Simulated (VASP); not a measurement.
# CsFe2As2 (I4/mmm) in VASP: single point with LDA

Aim: the single point of CsFe2As2 with LDA.

All numbers are computed with VASP 6.6.1; they aren't measurements. Logs are shortened: lines on timing, memory, paths and dates and some standing lists are left out, and cuts for length are marked.

**1. The cell of the first run**

The structure is tetragonal, space group I4/mmm (No. 139). The conventional cell has a = 3.685 Å, b = 3.685 Å, c = 14.852 Å, α = 90.00°, β = 90.00°, γ = 90.00°. Cs (site symmetry 4/mmm) has 8 As at 3.54 Å and 4 Cs at 3.68 Å and 8 Fe at 4.15 Å within 4.7 Å. Within 3.0 Å of Fe (site symmetry -4m2) lie 4 As at 2.26 Å and 4 Fe at 2.61 Å. As (site symmetry 4mm) has 4 Fe at 2.26 Å within 3.0 Å.

**2. Single point, LDA, collinear spin, ferromagnetic start**

INCAR reads:

```
SYSTEM = CsFe2As2
PREC = Accurate
ENCUT = 520
EDIFF = 1E-7
ISMEAR = 0
SIGMA = 0.1
LREAL = .FALSE.
LASPH = .TRUE.
NELM = 150
ALGO = Normal
ISIF = 2
LWAVE = .FALSE.
LCHARG = .FALSE.
ISPIN = 2
MAGMOM = 0 0.22 0.22 0 0
LORBIT = 11
LMAXMIX = 4
GGA = CA
NBANDS = 30
```

KPOINTS reads:

```
Automatic mesh
0
G
  2 2 2
  0 0 0
```

POSCAR reads:

```
CsFe2As2
1.0
   -1.8423396895      1.8423396895      7.4262244424
    1.8423396895     -1.8423396895      7.4262244424
    1.8423396895      1.8423396895     -7.4262244424
Cs Fe As
1 2 2
Direct
    0.0000000000      0.0000000000      0.0000000000
    0.7500000000      0.2500000000      0.5000000000
    0.2500000000      0.7500000000      0.5000000000
    0.6616460584      0.6616460584      0.0000000000
    0.3383539416      0.3383539416      0.0000000000
```

Potentials or basis: VASP PAW LDA potentials, release 64 (Cs_sv, Fe, As).

The run is started by

```
$ cat potpaw_LDA.64/Cs_sv/POTCAR potpaw_LDA.64/Fe/POTCAR potpaw_LDA.64/As/POTCAR > POTCAR
$ mpirun -np 1 vasp_std > vasp.out
```

OUTCAR:

```text
SYSTEM = CsFe2As2
   PREC = Accurate
   ENCUT = 520
   EDIFF = 1E-7
   ISMEAR = 0
   LREAL = .FALSE.
   LASPH = .TRUE.
   NELM = 150
   ISIF = 2
   ISPIN = 2
   LORBIT = 11
   GGA = CA

 ion  position               nearest neighbor table
   1  0.000  0.000  0.000-
   2  0.750  0.250  0.500-   4 2.26   5 2.26   5 2.26   4 2.26   3 2.61   3 2.61   3 2.61   3 2.61

   3  0.250  0.750  0.500-   4 2.26   5 2.26   5 2.26   4 2.26   2 2.61   2 2.61   2 2.61   2 2.61

   4  0.662  0.662  0.000-   2 2.26   3 2.26   3 2.26   2 2.26
   5  0.338  0.338  0.000-   2 2.26   3 2.26   3 2.26   2 2.26

  LATTYP: Found a body centered tetragonal cell.
 ALAT       =     3.6846793790
 C/A-ratio  =     4.0308660150

  Lattice vectors:

 A1 = (  -1.8423396895,   1.8423396895,   7.4262244424)
 A2 = (   1.8423396895,  -1.8423396895,   7.4262244424)
 A3 = (   1.8423396895,   1.8423396895,  -7.4262244424)

Analysis of symmetry for initial positions (statically):
=====================================================================
 Subroutine PRICEL returns:
 Original cell was already a primitive cell.

 Routine SETGRP: Setting up the symmetry group for a
 body centered tetragonal supercell.

 Subroutine GETGRP returns: Found 16 space group operations
 (whereof 16 operations were pure point group operations)
 out of a pool of 16 trial point group operations.

The static configuration has the point symmetry D_4h.

Analysis of symmetry for dynamics (positions and initial velocities):
=====================================================================
 Subroutine PRICEL returns:
 Original cell was already a primitive cell.

 Routine SETGRP: Setting up the symmetry group for a
 body centered tetragonal supercell.

 Subroutine GETGRP returns: Found 16 space group operations
 (whereof 16 operations were pure point group operations)
 out of a pool of 16 trial point group operations.

The dynamic configuration has the point symmetry D_4h.

Analysis of structural, dynamic, and magnetic symmetry:
=====================================================================
 Subroutine PRICEL returns:
 Original cell was already a primitive cell.

 Routine SETGRP: Setting up the symmetry group for a
 body centered tetragonal supercell.

 Subroutine GETGRP returns: Found 16 space group operations
 (whereof 16 operations were pure point group operations)
 out of a pool of 16 trial point group operations.

The overall configuration has the point symmetry D_4h.

 Subroutine INISYM returns: Found 16 space group operations
 (whereof 16 operations are pure point group operations),
 and found     1 'primitive' translations

----------------------------------------------------------------------------------------

                                     Primitive cell

  volume of cell :     100.8248

  direct lattice vectors                    reciprocal lattice vectors
    -1.842339689  1.842339689  7.426224442     0.000000000  0.271394034  0.067328964
     1.842339689 -1.842339689  7.426224442     0.271394034  0.000000000  0.067328964
     1.842339689  1.842339689 -7.426224442     0.271394034  0.271394034  0.000000000

  length of vectors
     7.870021635  7.870021635  7.870021635     0.279621013  0.279621013  0.383809123

  position of ions in fractional coordinates (direct lattice)
     0.000000000  0.000000000  0.000000000
     0.750000000  0.250000000  0.500000000
     0.250000000  0.750000000  0.500000000
     0.661646058  0.661646058  0.000000000
     0.338353942  0.338353942  0.000000000

  ion indices of the primitive-cell ions
   primitive index   ion index
                 1           1
                 2           2
                 3           3
                 4           4
                 5           5

----------------------------------------------------------------------------------------

 KPOINTS: Automatic mesh

Automatic generation of k-mesh.
 Grid dimensions read from file:
 generate k-points for:    2    2    2

 Generating k-lattice:

  Cartesian coordinates                     Fractional coordinates (reciprocal lattice)
     0.000000000  0.135697017  0.033664482     0.500000000  0.000000000 -0.000000000
     0.135697017  0.000000000  0.033664482     0.000000000  0.500000000 -0.000000000
     0.135697017  0.135697017  0.000000000     0.000000000  0.000000000  0.500000000

  Length of vectors
     0.139810507  0.139810507  0.191904562

  Shift w.r.t. Gamma in fractional coordinates (k-lattice)
     0.000000000  0.000000000  0.000000000

 Subroutine IBZKPT returns following result:
 ===========================================

 Found      4 irreducible k-points:

 Following reciprocal coordinates:
            Coordinates               Weight
  0.000000  0.000000  0.000000      1.000000
  0.500000  0.000000  0.000000      4.000000
  0.500000  0.500000  0.000000      2.000000
  0.500000  0.500000  0.500000      1.000000
   k-points           NKPTS =      4   k-points in BZ     NKDIM =      4   number of bands    NBANDS=     30
   number of dos      NEDOS =    301   number of ions     NIONS =      5
   total plane-waves  NPLWV = 216000
   dimension x,y,z NGX =    60 NGY =   60 NGZ =   60
   dimension x,y,z NGXF=   120 NGYF=  120 NGZF=  120
   ions per type =               1   2   2
   NGX,Y,Z   is equivalent  to a cutoff of  12.67, 12.67, 12.67 a.u.
   NGXF,Y,Z  is equivalent  to a cutoff of  25.35, 25.35, 25.35 a.u.
 SYSTEM =  CsFe2As2
   PREC   = accura    normal or accurate (medium, high low for compatibility)
   ISTART =      0    job   : 0-new  1-cont  2-samecut
   ICHARG =      2    charge: 1-file 2-atom 10-const
   ISPIN  =      2    spin polarized calculation?
   LNONCOLLINEAR =      F non collinear calculations
   LSORBIT =      F    spin-orbit coupling
   LASPH  =      T    aspherical Exc in radial PAW
   ENCUT  =  520.0 eV  38.22 Ry    6.18 a.u.  14.63 14.63 14.63*2*pi/ulx,y,z
   NELM   =    150;   NELMIN=  2; NELMDL= -5     # of ELM steps
   EDIFF  = 0.1E-06   stopping-criterion for ELM
   LREAL  =      F    real-space projection
   EDIFFG = 0.1E-05   stopping-criterion for IOM
   NSW    =      0    number of steps for IOM
   IBRION =     -1    ionic relax: 0-MD 1-quasi-New 2-CG
   NFREE  =      0    steps in history (QN), initial steepest desc. (CG)
   ISIF   =      2    stress and relaxation
   ISYM   =      2    0-nonsym 1-usesym 2-fastsym
   POTIM  = 0.5000    time-step for ionic-motion
   TEBEG  =    0.0;   TEEND  =   0.0 temperature during run
   PSTRESS=    0.0 pullay stress
   NELECT =      35.0000    total number of electrons
   NUPDOWN=      -1.0000    fix difference up-down
   EMIN   =  10.00;   EMAX   =-10.00  energy-range for DOS
   EFERMI =   0.00;   METHOD = LEGACY
   ISMEAR =     0;   SIGMA  =   0.10  broadening in eV -4-tet -1-fermi 0-gaus
   EFERMI_NEDOS =   21; number of points for ismear=-14 and -15
   IALGO  =     38    algorithm
   IMIX   =      4    mixing-type and parameters
     AMIX     =   0.40;   BMIX     =  1.00
     AMIX_MAG =   1.60;   BMIX_MAG =  1.00
  volume/ion in A,a.u.               =      20.16       136.08
  Fermi-wavevector in a.u.,A,eV,Ry     =   1.150558  2.174239 18.011157  1.323783
  Thomas-Fermi vector in A             =   2.287221
   LORBIT       =     11    0 simple, 1 ext, 2 COOP (PROOUT), +10 PAW based schemes
   GGA     = CA    functional components
   LHFCALC =     F    Hartree Fock is set to
   AEXX    =    0.0000 exact exchange contribution
   IVDW    =     0    specifies the selected vdW correction
   LEPSILON=     F    determine dielectric tensor
   LRPA    =     F    only Hartree local field effects (RPA)
 spin polarized calculation
 Gauss-broadening in eV      SIGMA  =   0.10
  energy-cutoff  :      520.00
  volume of cell :      100.82
 maximum number of plane-waves:      2727
 NGX is ok and might be reduce to    60
   NGX = 29   NGY = 29   NGZ = 29

 number of electron      35.0000005 magnetization       0.3090668

 Free energy of the ion-electron system (eV)
  ---------------------------------------------------
  ext. energy  EPLUGINS =         0.00000000
  ---------------------------------------------------
  free energy    TOTEN  =       -32.50209408 eV

  energy without entropy =      -32.48207074  energy(sigma->0) =      -32.49208241

 E-fermi :   4.5728     XC(G=0): -10.5609

 val. band max:        4.4127503556   @ k =   0.5000   0.5000   0.0000
 cond. band min:       4.5890174123   @ k =   0.5000   0.5000   0.0000
 fundamental gap:      0.1762670567
 Fermi energy:         4.5727635801

 spin component 1

 k-point     1 :       0.0000    0.0000    0.0000
  band No.  band energies     occupation
      1     -17.6737      1.00000
      2      -7.7949      1.00000
      3      -6.8165      1.00000
      4      -4.0615      1.00000
      5      -3.6362      1.00000
      6      -3.6362      1.00000
[... 21 lines left out ...]
     28      11.2209      0.00000
     29      11.2209      0.00000

 k-point     2 :       0.5000    0.0000    0.0000
  band No.  band energies     occupation
      1     -17.4296      1.00000
      2      -6.8972      1.00000
      3      -6.5276      1.00000
      4      -5.1774      1.00000
      5      -4.4535      1.00000
      6      -3.3906      1.00000
[... 21 lines left out ...]
     28      11.5181      0.00000
     29      11.6569      0.00000

 k-point     3 :       0.5000    0.5000    0.0000
  band No.  band energies     occupation
      1     -17.2035      1.00000
      2      -5.9195      1.00000
      3      -5.8807      1.00000
      4      -5.2724      1.00000
      5      -5.2612      1.00000
      6      -4.0159      1.00000
[... 21 lines left out ...]
     28      11.9331      0.00000
     29      14.2239      0.00000

 k-point     4 :       0.5000    0.5000    0.5000
  band No.  band energies     occupation
      1     -17.6732      1.00000
      2      -8.0096      1.00000
      3      -6.3648      1.00000
      4      -4.3903      1.00000
      5      -3.6344      1.00000
      6      -3.6344      1.00000
[... 21 lines left out ...]
     28      11.9112      0.00000
     29      12.6303      0.00000
 Fermi energy:         4.5727635801

 spin component 2

 k-point     1 :       0.0000    0.0000    0.0000
  band No.  band energies     occupation
      1     -17.6753      1.00000
      2      -7.7988      1.00000
      3      -6.8241      1.00000
      4      -4.0615      1.00000
      5      -3.6381      1.00000
      6      -3.6381      1.00000
[... 21 lines left out ...]
     28      11.2192      0.00000
     29      11.2192      0.00000

 k-point     2 :       0.5000    0.0000    0.0000
  band No.  band energies     occupation
      1     -17.4311      1.00000
      2      -6.9028      1.00000
      3      -6.5324      1.00000
      4      -5.1783      1.00000
      5      -4.4563      1.00000
      6      -3.3925      1.00000
[... 21 lines left out ...]
     28      11.5416      0.00000
     29      11.6612      0.00000

 k-point     3 :       0.5000    0.5000    0.0000
  band No.  band energies     occupation
      1     -17.2050      1.00000
      2      -5.9224      1.00000
      3      -5.8833      1.00000
      4      -5.2748      1.00000
      5      -5.2636      1.00000
      6      -4.0183      1.00000
[... 21 lines left out ...]
     28      11.9509      0.00000
     29      14.2243      0.00000

 k-point     4 :       0.5000    0.5000    0.5000
  band No.  band energies     occupation
      1     -17.6748      1.00000
      2      -8.0142      1.00000
      3      -6.3716      1.00000
      4      -4.3917      1.00000
      5      -3.6365      1.00000
      6      -3.6365      1.00000
[... 21 lines left out ...]
     28      11.9597      0.00000
     29      12.6394      0.00000
 [bands above 29 left out]

------------------------ aborting loop because EDIFF is reached ----------------------------------------

  FORCE on cell =-STRESS in cart. coord.  units (eV):
  Direction    XX          YY          ZZ          XY          YZ          ZX
  --------------------------------------------------------------------------------------
  -------------------------------------------------------------------------------------
  Total        0.3626659      0.3626659      0.2221786      0.0000000      0.0000000     -0.0000000
  in kB        5.7630156      5.7630156      3.5305736      0.0000000      0.0000000     -0.0000000
  external PRESSURE =       5.0188683 kB  Pullay stress =       0.0000000 kB

 VOLUME and BASIS-vectors are now :
 -----------------------------------------------------------------------------
  energy-cutoff  :      520.00
  volume of cell :      100.82
      direct lattice vectors                 reciprocal lattice vectors
    -1.842339689  1.842339689  7.426224442     0.000000000  0.271394034  0.067328964
     1.842339689 -1.842339689  7.426224442     0.271394034  0.000000000  0.067328964
     1.842339689  1.842339689 -7.426224442     0.271394034  0.271394034  0.000000000

 POSITION                                       TOTAL-FORCE (eV/Angst)
 -----------------------------------------------------------------------------------
      0.00000      0.00000      0.00000        -0.000000     -0.000000      0.000000
      0.00000      1.84234      3.71311        -0.000000     -0.000000      0.000000
      1.84234      0.00000      3.71311        -0.000000     -0.000000      0.000000
      0.00000      0.00000      9.82706         0.000000      0.000000     -0.028824
      0.00000      0.00000      5.02538        -0.000000     -0.000000      0.028824
 -----------------------------------------------------------------------------------
    total drift:                               -0.000000     -0.000000      0.000000

  FREE ENERGIE OF THE ION-ELECTRON SYSTEM (eV)
  ---------------------------------------------------
  free  energy   TOTEN  =       -32.5020940753 eV

  energy  without entropy=      -32.4820707354  energy(sigma->0) =      -32.49208241

 total charge

# of ion       s       p       d       tot
------------------------------------------
    1        1.830   4.678   0.086   6.594
    2        0.446   0.571   6.553   7.569
    3        0.446   0.571   6.553   7.569
    4        1.226   1.615   0.088   2.929
    5        1.226   1.615   0.088   2.929
--------------------------------------------------
tot          5.174   9.050  13.367  27.591

 magnetization (x)

# of ion       s       p       d       tot
------------------------------------------
    1        0.000  -0.001  -0.001  -0.002
    2        0.000  -0.003   0.185   0.183
    3        0.000  -0.003   0.185   0.183
    4       -0.000  -0.016   0.001  -0.015
    5       -0.000  -0.016   0.001  -0.015
--------------------------------------------------
tot         -0.000  -0.039   0.372   0.333
```

Wall time 89 s (1 thread of Intel Xeon Platinum 8375C at 2.90GHz (Ice Lake), shared host); peak memory 0.39 GiB.

What came out:

```yaml
Free_energy: -32.5021 eV
Pressure: 0.5 GPa
Largest_force: 0.029 eV/Å
Net_moment: 0.31 μB per cell
Site_moments: Cs -0.00; Fe +0.18; As -0.01 μB
Valence_electrons_inside_the_program's_atomic_spheres: Cs 6.59; Fe 7.57; As 2.93
```

Forces on the atoms (eV/Å):
```
Cs   0.000  0.000  0.000
Fe   0.000  0.000  0.000
Fe   0.000  0.000  0.000
As   0.000  0.000 -0.029
As   0.000  0.000  0.029
```

Caveat: the k points lie up to 1.21 Å⁻¹ apart; spin-orbit coupling is left out, which moves the levels of the heavy elements.
